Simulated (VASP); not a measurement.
# TeAs (R-3m) in VASP: notebook

Runs on TeAs. Level: PBEsol+D3(BJ). Tasks: single point.

Everything below comes from runs of VASP 6.6.1. Logs are shortened: lines on timing, memory, paths and dates and some standing lists are left out, and cuts for length are marked.

## (1) The cell of the first run

The structure is trigonal, space group R-3m (No. 166). Conventional cell: a = 3.517 Å, b = 3.517 Å, c = 14.643 Å, α = 90.00°, β = 90.00°, γ = 120.00°. Te (site symmetry -3m) has 6 As at 3.17 Å and 6 Te at 3.52 Å within 4.2 Å. As (site symmetry -3m) has 6 Te at 3.17 Å and 6 As at 3.52 Å within 4.2 Å.

## (2) Single point, PBEsol+D3(BJ)

INCAR

```
  PREC = Accurate
  ENCUT = 520
  EDIFF = 1E-7
  ISMEAR = 0
  SIGMA = 0.15
  LREAL = F
  LASPH = T
  NELM = 80
  ALGO = Normal
  ISIF = 2
  LWAVE = F
  LCHARG = F
  GGA = PS
  IVDW = 12
  NBANDS = 12
```

KPOINTS

```
regular mesh
0
Gamma
  16 16 16
```

POSCAR

```
TeAs
1.0
    1.1603944455      3.6469539715      3.6469539715
    3.6469539715      1.1603944455      3.6469539715
    3.6469539715      3.6469539715      1.1603944455
Te As
1 1
Direct
    0.5000000000      0.5000000000      0.5000000000
    0.0000000000      0.0000000000      0.0000000000
```

Potentials or basis: VASP PAW PBE potentials, release 64 (Te, As).

Run with:

```bash
cat potpaw_PBE.64/Te/POTCAR potpaw_PBE.64/As/POTCAR > POTCAR
mpirun -np 1 vasp_std > vasp.out
```

OUTCAR:

```text
PREC = Accurate
   ENCUT = 520
   EDIFF = 1E-7
   ISMEAR = 0
   LREAL = F
   LASPH = T
   NELM = 80
   ISIF = 2
   GGA = PS
   IVDW = 12
 IVDW          = 12

 ion  position               nearest neighbor table
   1  0.500  0.500  0.500-   2 3.17   2 3.17   2 3.17   2 3.17   2 3.17   2 3.17
   2  0.000  0.000  0.000-   1 3.17   1 3.17   1 3.17   1 3.17   1 3.17   1 3.17

  LATTYP: Found a trigonal (rhomboedric) cell.
 ALAT       =     5.2864980667
 COS(alpha) =     0.7787610620

  Lattice vectors:

 A1 = (   1.1603944455,   3.6469539715,   3.6469539715)
 A2 = (   3.6469539715,   1.1603944455,   3.6469539715)
 A3 = (   3.6469539715,   3.6469539715,   1.1603944455)

Analysis of symmetry for initial positions (statically):
=====================================================================
 Subroutine PRICEL returns:
 Original cell was already a primitive cell.

 Routine SETGRP: Setting up the symmetry group for a
 trigonal (rhombohedral) supercell.

 Subroutine GETGRP returns: Found 12 space group operations
 (whereof 12 operations were pure point group operations)
 out of a pool of 12 trial point group operations.

The static configuration has the point symmetry D_3d.

Analysis of symmetry for dynamics (positions and initial velocities):
=====================================================================
 Subroutine PRICEL returns:
 Original cell was already a primitive cell.

 Routine SETGRP: Setting up the symmetry group for a
 trigonal (rhombohedral) supercell.

 Subroutine GETGRP returns: Found 12 space group operations
 (whereof 12 operations were pure point group operations)
 out of a pool of 12 trial point group operations.

The dynamic configuration has the point symmetry D_3d.

 Subroutine INISYM returns: Found 12 space group operations
 (whereof 12 operations are pure point group operations),
 and found     1 'primitive' translations

----------------------------------------------------------------------------------------

                                     Primitive cell

  volume of cell :      52.2728

  direct lattice vectors                    reciprocal lattice vectors
     1.160394445  3.646953971  3.646953971    -0.228680410  0.173481690  0.173481690
     3.646953971  1.160394445  3.646953971     0.173481690 -0.228680410  0.173481690
     3.646953971  3.646953971  1.160394445     0.173481690  0.173481690 -0.228680410

  length of vectors
     5.286498067  5.286498067  5.286498067     0.335390106  0.335390106  0.335390106

  position of ions in fractional coordinates (direct lattice)
     0.500000000  0.500000000  0.500000000
     0.000000000  0.000000000  0.000000000

  ion indices of the primitive-cell ions
   primitive index   ion index
                 1           1
                 2           2

----------------------------------------------------------------------------------------

 KPOINTS: regular mesh

Automatic generation of k-mesh.
 Grid dimensions read from file:
 generate k-points for:   16   16   16

 Generating k-lattice:

  Cartesian coordinates                     Fractional coordinates (reciprocal lattice)
    -0.014292526  0.010842606  0.010842606     0.062500000 -0.000000000 -0.000000000
     0.010842606 -0.014292526  0.010842606    -0.000000000  0.062500000 -0.000000000
     0.010842606  0.010842606 -0.014292526    -0.000000000 -0.000000000  0.062500000

  Length of vectors
     0.020961882  0.020961882  0.020961882

  Shift w.r.t. Gamma in fractional coordinates (k-lattice)
     0.000000000  0.000000000  0.000000000

 Subroutine IBZKPT returns following result:
 ===========================================

 Found    417 irreducible k-points:

 Following reciprocal coordinates:
            Coordinates               Weight
  0.000000  0.000000  0.000000      1.000000
  0.062500  0.000000 -0.000000      6.000000
  0.125000  0.000000 -0.000000      6.000000
  0.187500  0.000000  0.000000      6.000000
  0.250000  0.000000 -0.000000      6.000000
  0.312500  0.000000  0.000000      6.000000
[... 16 lines left out ...]
 -0.125000  0.062500 -0.000000     12.000000
 -0.062500  0.062500  0.000000      6.000000
 [... further k-points ...]
   k-points           NKPTS =    417   k-points in BZ     NKDIM =    417   number of bands    NBANDS=     12
   number of dos      NEDOS =    301   number of ions     NIONS =      2
   total plane-waves  NPLWV =  64000
   dimension x,y,z NGX =    40 NGY =   40 NGZ =   40
   dimension x,y,z NGXF=    80 NGYF=   80 NGZF=   80
   ions per type =               1   1
   NGX,Y,Z   is equivalent  to a cutoff of  12.58, 12.58, 12.58 a.u.
   NGXF,Y,Z  is equivalent  to a cutoff of  25.16, 25.16, 25.16 a.u.
 SYSTEM =  unknown system
   PREC   = accura    normal or accurate (medium, high low for compatibility)
   ISTART =      0    job   : 0-new  1-cont  2-samecut
   ICHARG =      2    charge: 1-file 2-atom 10-const
   ISPIN  =      1    spin polarized calculation?
   LNONCOLLINEAR =      F non collinear calculations
   LSORBIT =      F    spin-orbit coupling
   LASPH  =      T    aspherical Exc in radial PAW
   ENCUT  =  520.0 eV  38.22 Ry    6.18 a.u.   9.83  9.83  9.83*2*pi/ulx,y,z
   NELM   =     80;   NELMIN=  2; NELMDL= -5     # of ELM steps
   EDIFF  = 0.1E-06   stopping-criterion for ELM
   LREAL  =      F    real-space projection
   EDIFFG = 0.1E-05   stopping-criterion for IOM
   NSW    =      0    number of steps for IOM
   IBRION =     -1    ionic relax: 0-MD 1-quasi-New 2-CG
   NFREE  =      0    steps in history (QN), initial steepest desc. (CG)
   ISIF   =      2    stress and relaxation
   ISYM   =      2    0-nonsym 1-usesym 2-fastsym
   POTIM  = 0.5000    time-step for ionic-motion
   TEBEG  =    0.0;   TEEND  =   0.0 temperature during run
   PSTRESS=    0.0 pullay stress
   NELECT =      11.0000    total number of electrons
   NUPDOWN=      -1.0000    fix difference up-down
   EMIN   =  10.00;   EMAX   =-10.00  energy-range for DOS
   EFERMI =   0.00;   METHOD = LEGACY
   ISMEAR =     0;   SIGMA  =   0.15  broadening in eV -4-tet -1-fermi 0-gaus
   EFERMI_NEDOS =   21; number of points for ismear=-14 and -15
   IALGO  =     38    algorithm
   IMIX   =      4    mixing-type and parameters
     AMIX     =   0.40;   BMIX     =  1.00
     AMIX_MAG =   1.60;   BMIX_MAG =  1.00
  volume/ion in A,a.u.               =      26.14       176.38
  Fermi-wavevector in a.u.,A,eV,Ry     =   0.973749  1.840120 12.900881  0.948188
  Thomas-Fermi vector in A             =   2.104154
   LORBIT       =      0    0 simple, 1 ext, 2 COOP (PROOUT), +10 PAW based schemes
   GGA     = PS    functional components
   LHFCALC =     F    Hartree Fock is set to
   AEXX    =    0.0000 exact exchange contribution
   IVDW    =    12    specifies the selected vdW correction
   LEPSILON=     F    determine dielectric tensor
   LRPA    =     F    only Hartree local field effects (RPA)
 non-spin polarized calculation
 Gauss-broadening in eV      SIGMA  =   0.15
  energy-cutoff  :      520.00
  volume of cell :       52.27
 maximum number of plane-waves:      1434
   NGX = 19   NGY = 19   NGZ = 19

 number of electron      11.0000000 magnetization

 Free energy of the ion-electron system (eV)
  ---------------------------------------------------
  ext. energy  EPLUGINS =         0.00000000
  ---------------------------------------------------
  free energy    TOTEN  =        -7.64117057 eV

  energy without entropy =       -7.62232438  energy(sigma->0) =       -7.63174747

 E-fermi :   6.0359     XC(G=0): -10.0518

 val. band max:        6.0350683774   @ k =   0.2500   0.1875   0.1250
 cond. band min:       6.0363530557   @ k =  -0.2500   0.3750   0.1250
 fundamental gap:      0.0012846783
 Fermi energy:         6.0358706167

 k-point     1 :       0.0000    0.0000    0.0000
  band No.  band energies     occupation
      1      -7.7079      2.00000
      2      -3.2978      2.00000
      3       0.6431      2.00000
      4       6.9742      0.00000
      5       6.9742      0.00000
      6       8.9804      0.00000
      7       8.9804      0.00000
      8      10.4907      0.00000
      9      11.9032      0.00000
     10      14.3150      0.00000
     11      14.3150      0.00000
     12      15.2754      0.00000

 k-point     2 :       0.0625    0.0000   -0.0000
  band No.  band energies     occupation
      1      -7.6511      2.00000
      2      -3.2856      2.00000
      3       0.7179      2.00000
      4       6.5755      0.00000
      5       6.9107      0.00000
      6       8.6372      0.00000
      7       8.8373      0.00000
      8      10.2667      0.00000
      9      12.2497      0.00000
     10      13.8665      0.00000
     11      14.5041      0.00000
     12      15.3749      0.00000

 k-point     3 :       0.1250    0.0000   -0.0000
  band No.  band energies     occupation
      1      -7.4814      2.00000
      2      -3.2536      2.00000
      3       0.9390      2.00000
      4       5.6549      1.99967
      5       6.7422      0.00000
      6       7.8011      0.00000
      7       8.4703      0.00000
      8       9.7158      0.00000
      9      12.5738      0.00000
     10      13.7275      0.00000
     11      15.0358      0.00000
     12      15.5162      0.00000
[... 286 lines left out ...]
 k-point    23 :      -0.1250    0.0625   -0.0000
  band No.  band energies     occupation
      1      -7.3280      2.00000
      2      -3.1583      2.00000
      3       1.0568      2.00000
      4       5.1071      2.00000
      5       6.3841      0.00103
      6       7.0533      0.00000
      7       8.0307      0.00000
      8       9.7080      0.00000
      9      12.5950      0.00000
     10      13.7020      0.00000
     11      15.5085      0.00000
     12      16.0099      0.00000

 k-point    24 :      -0.0625    0.0625    0.0000
  band No.  band energies     occupation
      1      -7.5451      2.00000
      2      -3.2260      2.00000
      3       0.8147      2.00000
      4       6.0093      1.19765
      5       6.6912      0.00000
      6       7.9844      0.00000
      7       8.5919      0.00000
      8      10.0477      0.00000
      9      12.7451      0.00000
     10      13.3315      0.00000
     11      14.9488      0.00000
     12      15.5242      0.00000

 [... further k-points ...]

------------------------ aborting loop because EDIFF is reached ----------------------------------------

 Edisp (eV)   -0.81482

 E8    (eV) :    -0.5402

  FORCE on cell =-STRESS in cart. coord.  units (eV):
  Direction    XX          YY          ZZ          XY          YZ          ZX
  --------------------------------------------------------------------------------------
  -------------------------------------------------------------------------------------
  Total      -3.18013    -3.18013    -3.18013    -1.11847    -1.11847    -1.11847
  in kB     -97.47204   -97.47204   -97.47204   -34.28136   -34.28136   -34.28136
  external pressure =      -97.47 kB  Pullay stress =        0.00 kB

 VOLUME and BASIS-vectors are now :
 -----------------------------------------------------------------------------
  energy-cutoff  :      520.00
  volume of cell :       52.27
      direct lattice vectors                 reciprocal lattice vectors
     1.160394445  3.646953971  3.646953971    -0.228680410  0.173481690  0.173481690
     3.646953971  1.160394445  3.646953971     0.173481690 -0.228680410  0.173481690
     3.646953971  3.646953971  1.160394445     0.173481690  0.173481690 -0.228680410

 POSITION                                       TOTAL-FORCE (eV/Angst)
 -----------------------------------------------------------------------------------
      4.22715      4.22715      4.22715         0.000000     -0.000000     -0.000000
      0.00000      0.00000      0.00000        -0.000000      0.000000      0.000000
 -----------------------------------------------------------------------------------
    total drift:                                0.000000     -0.000000     -0.000000

  FREE ENERGIE OF THE ION-ELECTRON SYSTEM (eV)
  ---------------------------------------------------
  free  energy   TOTEN  =        -8.4559898050 eV

  energy  without entropy=       -8.4371436117  energy(sigma->0) =       -8.44656671
```

It took 3.9 min on 1 thread of Intel Xeon Platinum 8488C (Sapphire Rapids), shared host; peak memory 0.48 GiB.

What came out:

```yaml
Free_energy: -8.4560 eV
Pressure: -9.7 GPa
Band_gap_on_the_k_mesh: zero (an odd number of electrons rules out a gap without spin polarisation)
Dispersion_energy_per_atom: -0.407 eV
```

Caveat: the cell stands under tension; the PAW data sets were made with another functional, which shifts forces and pressure a little; spin-orbit coupling is left out, which moves the levels of the heavy elements; an odd number of electrons without spin polarisation forces a metal; a magnetic or distorted state may lie lower.

## (3) Single point, PBEsol+D3(BJ)

INCAR

```
SYSTEM = TeAs
ALGO     = Normal         ! electronic algorithm
EDIFF    = 1E-6           ! SCF threshold, eV
ENCUT    = 520            ! plane-wave cutoff, eV
GGA      = PS             ! functional
ISIF     = 2              ! what is computed and relaxed
ISMEAR   = 0              ! smearing method
IVDW     = 12             ! dispersion correction
LASPH    = .TRUE.         ! aspherical terms in the spheres
LCHARG   = .FALSE.        ! write CHGCAR
LREAL    = .FALSE.        ! projectors in reciprocal space
LWAVE    = .FALSE.        ! write WAVECAR
NBANDS   = 12             ! bands
NELM     = 100            ! most SCF steps
PREC     = Accurate       ! precision mode
SIGMA    = 0.15           ! smearing width, eV
```

KPOINTS

```
k-points
0
G
  16 16 16
  0 0 0
```

POSCAR

```
TeAs
1.0
   -0.1418821080      2.8984487769      2.8984487769
    2.8984487769     -0.1418821080      2.8984487769
    2.8984487769      2.8984487769     -0.1418821080
Te As
1 1
Direct
    0.5000000000      0.5000000000      0.5000000000
    0.0000000000      0.0000000000      0.0000000000
```

Potentials or basis: VASP PAW PBE potentials, release 64 (Te, As).

Run with:

```bash
cat potpaw_PBE.64/Te/POTCAR potpaw_PBE.64/As/POTCAR > POTCAR
mpirun -np 1 vasp_std > vasp.out
```

Run time: 71 s. Hardware: 1 thread of Intel Xeon Platinum 8488C (Sapphire Rapids), shared host; peak memory 0.41 GiB.

The run converged. Its results:

```
Free energy                : -9.2899 eV
Pressure                   : -5.5 GPa
Band gap on the k mesh     : zero (an odd number of electrons rules out a gap without spin polarisation)
Dispersion energy per atom : -0.408 eV
```

Stress tensor (GPa, compression positive):
```
-5.53  0.50  0.50
 0.50 -5.53  0.50
 0.50  0.50 -5.53
```

Levels at points of the mesh, in eV from the Fermi level:
```tsv
k point	band 3	band 4	band 5	band 6	band 7	band 8
(0.00, 0.00, 0.00)	-2.75	-2.75	-1.99	2.16	2.52	2.52
(0.50, 0.00, 0.00)	-1.64	-1.55	-1.19	-0.98	-0.97	-0.31
(0.50, 0.50, 0.00)	-6.39	-4.62	-4.05	2.20	3.93	4.18
(0.50, 0.50, 0.50)	-1.93	-1.93	-1.66	-1.44	-1.44	-0.91
```

Caveat: the cell stands under tension; the PAW data sets were made with another functional, which shifts forces and pressure a little; spin-orbit coupling is left out, which moves the levels of the heavy elements; an odd number of electrons without spin polarisation forces a metal; a magnetic or distorted state may lie lower.

## (4) Single point, PBEsol+D3(BJ)

INCAR

```
SYSTEM = TeAs
PREC = Accurate
ENCUT = 520
EDIFF = 1E-7
ISMEAR = 0
SIGMA = 0.15
LREAL = .False.
LASPH = .True.
NELM = 60
ALGO = Normal
ISIF = 2
LWAVE = .False.
LCHARG = .False.
GGA = PS
IVDW = 12
NBANDS = 12
```

KPOINTS

```
regular mesh
0
Gamma
  16 16 16
  0 0 0
```

POSCAR

```
TeAs
1.0
    0.1542668613      3.0467705110      3.0467705110
    3.0467705110      0.1542668613      3.0467705110
    3.0467705110      3.0467705110      0.1542668613
Te As
1 1
Direct
    0.5000000000      0.5000000000      0.5000000000
    0.0000000000      0.0000000000      0.0000000000
```

Run with:

```bash
cat potpaw_PBE.64/Te/POTCAR potpaw_PBE.64/As/POTCAR > POTCAR
mpirun -np 1 vasp_std > vasp.out
```

It took 83 s on 1 thread of Intel Xeon Platinum 8488C (Sapphire Rapids), shared host; peak memory 0.42 GiB.

It converged, with:

```
Free energy                : -9.2858 eV
Pressure                   : -5.5 GPa
Band gap on the k mesh     : zero (an odd number of electrons rules out a gap without spin polarisation)
Dispersion energy per atom : -0.408 eV
```

Stress tensor (GPa, compression positive):
```
-5.53 -0.65 -0.65
-0.65 -5.53 -0.65
-0.65 -0.65 -5.53
```

Levels at points of the mesh, in eV from the Fermi level:
```tsv
k point	band 1	band 2	band 3	band 4	band 5	band 6	band 7	band 8	band 9	band 10
(0.00, 0.00, 0.00)	-14.15	-7.04	-3.08	-2.19	-2.19	2.27	2.27	2.65	4.42	5.34
(0.50, 0.00, 0.00)	-11.73	-11.17	-1.99	-1.57	-1.47	-1.30	-1.07	-0.61	7.99	8.26
(0.50, 0.50, 0.00)	-11.88	-9.46	-6.39	-4.63	-4.04	2.20	3.93	4.18	5.59	9.12
(0.50, 0.50, 0.50)	-11.99	-11.39	-1.28	-1.28	-0.83	-0.83	-0.83	-0.09	8.05	8.40
```

Caveat: the cell stands under tension; the PAW data sets were made with another functional, which shifts forces and pressure a little; spin-orbit coupling is left out, which moves the levels of the heavy elements; an odd number of electrons without spin polarisation forces a metal; a magnetic or distorted state may lie lower.

## (5) Overview

| cell | gap on the mesh (eV) | pressure (GPa) |
| --- | --- | --- |
| a = 5.286 Å, angles 38.9°, 2 atoms | none | -9.7 |
| a = 4.101 Å, angles 63.2°, 2 atoms | none | -5.5 |
| a = 4.312 Å, angles 56.6°, 2 atoms | none | -5.5 |

Alike in all rows: task single point; level PBEsol+D3(BJ); potentials or basis VASP PAW PBE potentials, release 64 (Te, As); no spin polarisation; k mesh 16 × 16 × 16; cutoff (eV) 520; smearing gaussian 0.15 eV.

Caveats: the cell stands under tension; the PAW data sets were made with another functional, which shifts forces and pressure a little; spin-orbit coupling is left out, which moves the levels of the heavy elements; an odd number of electrons without spin polarisation forces a metal; a magnetic or distorted state may lie lower.

Absolute energies hang on the potentials; compare differences alone.
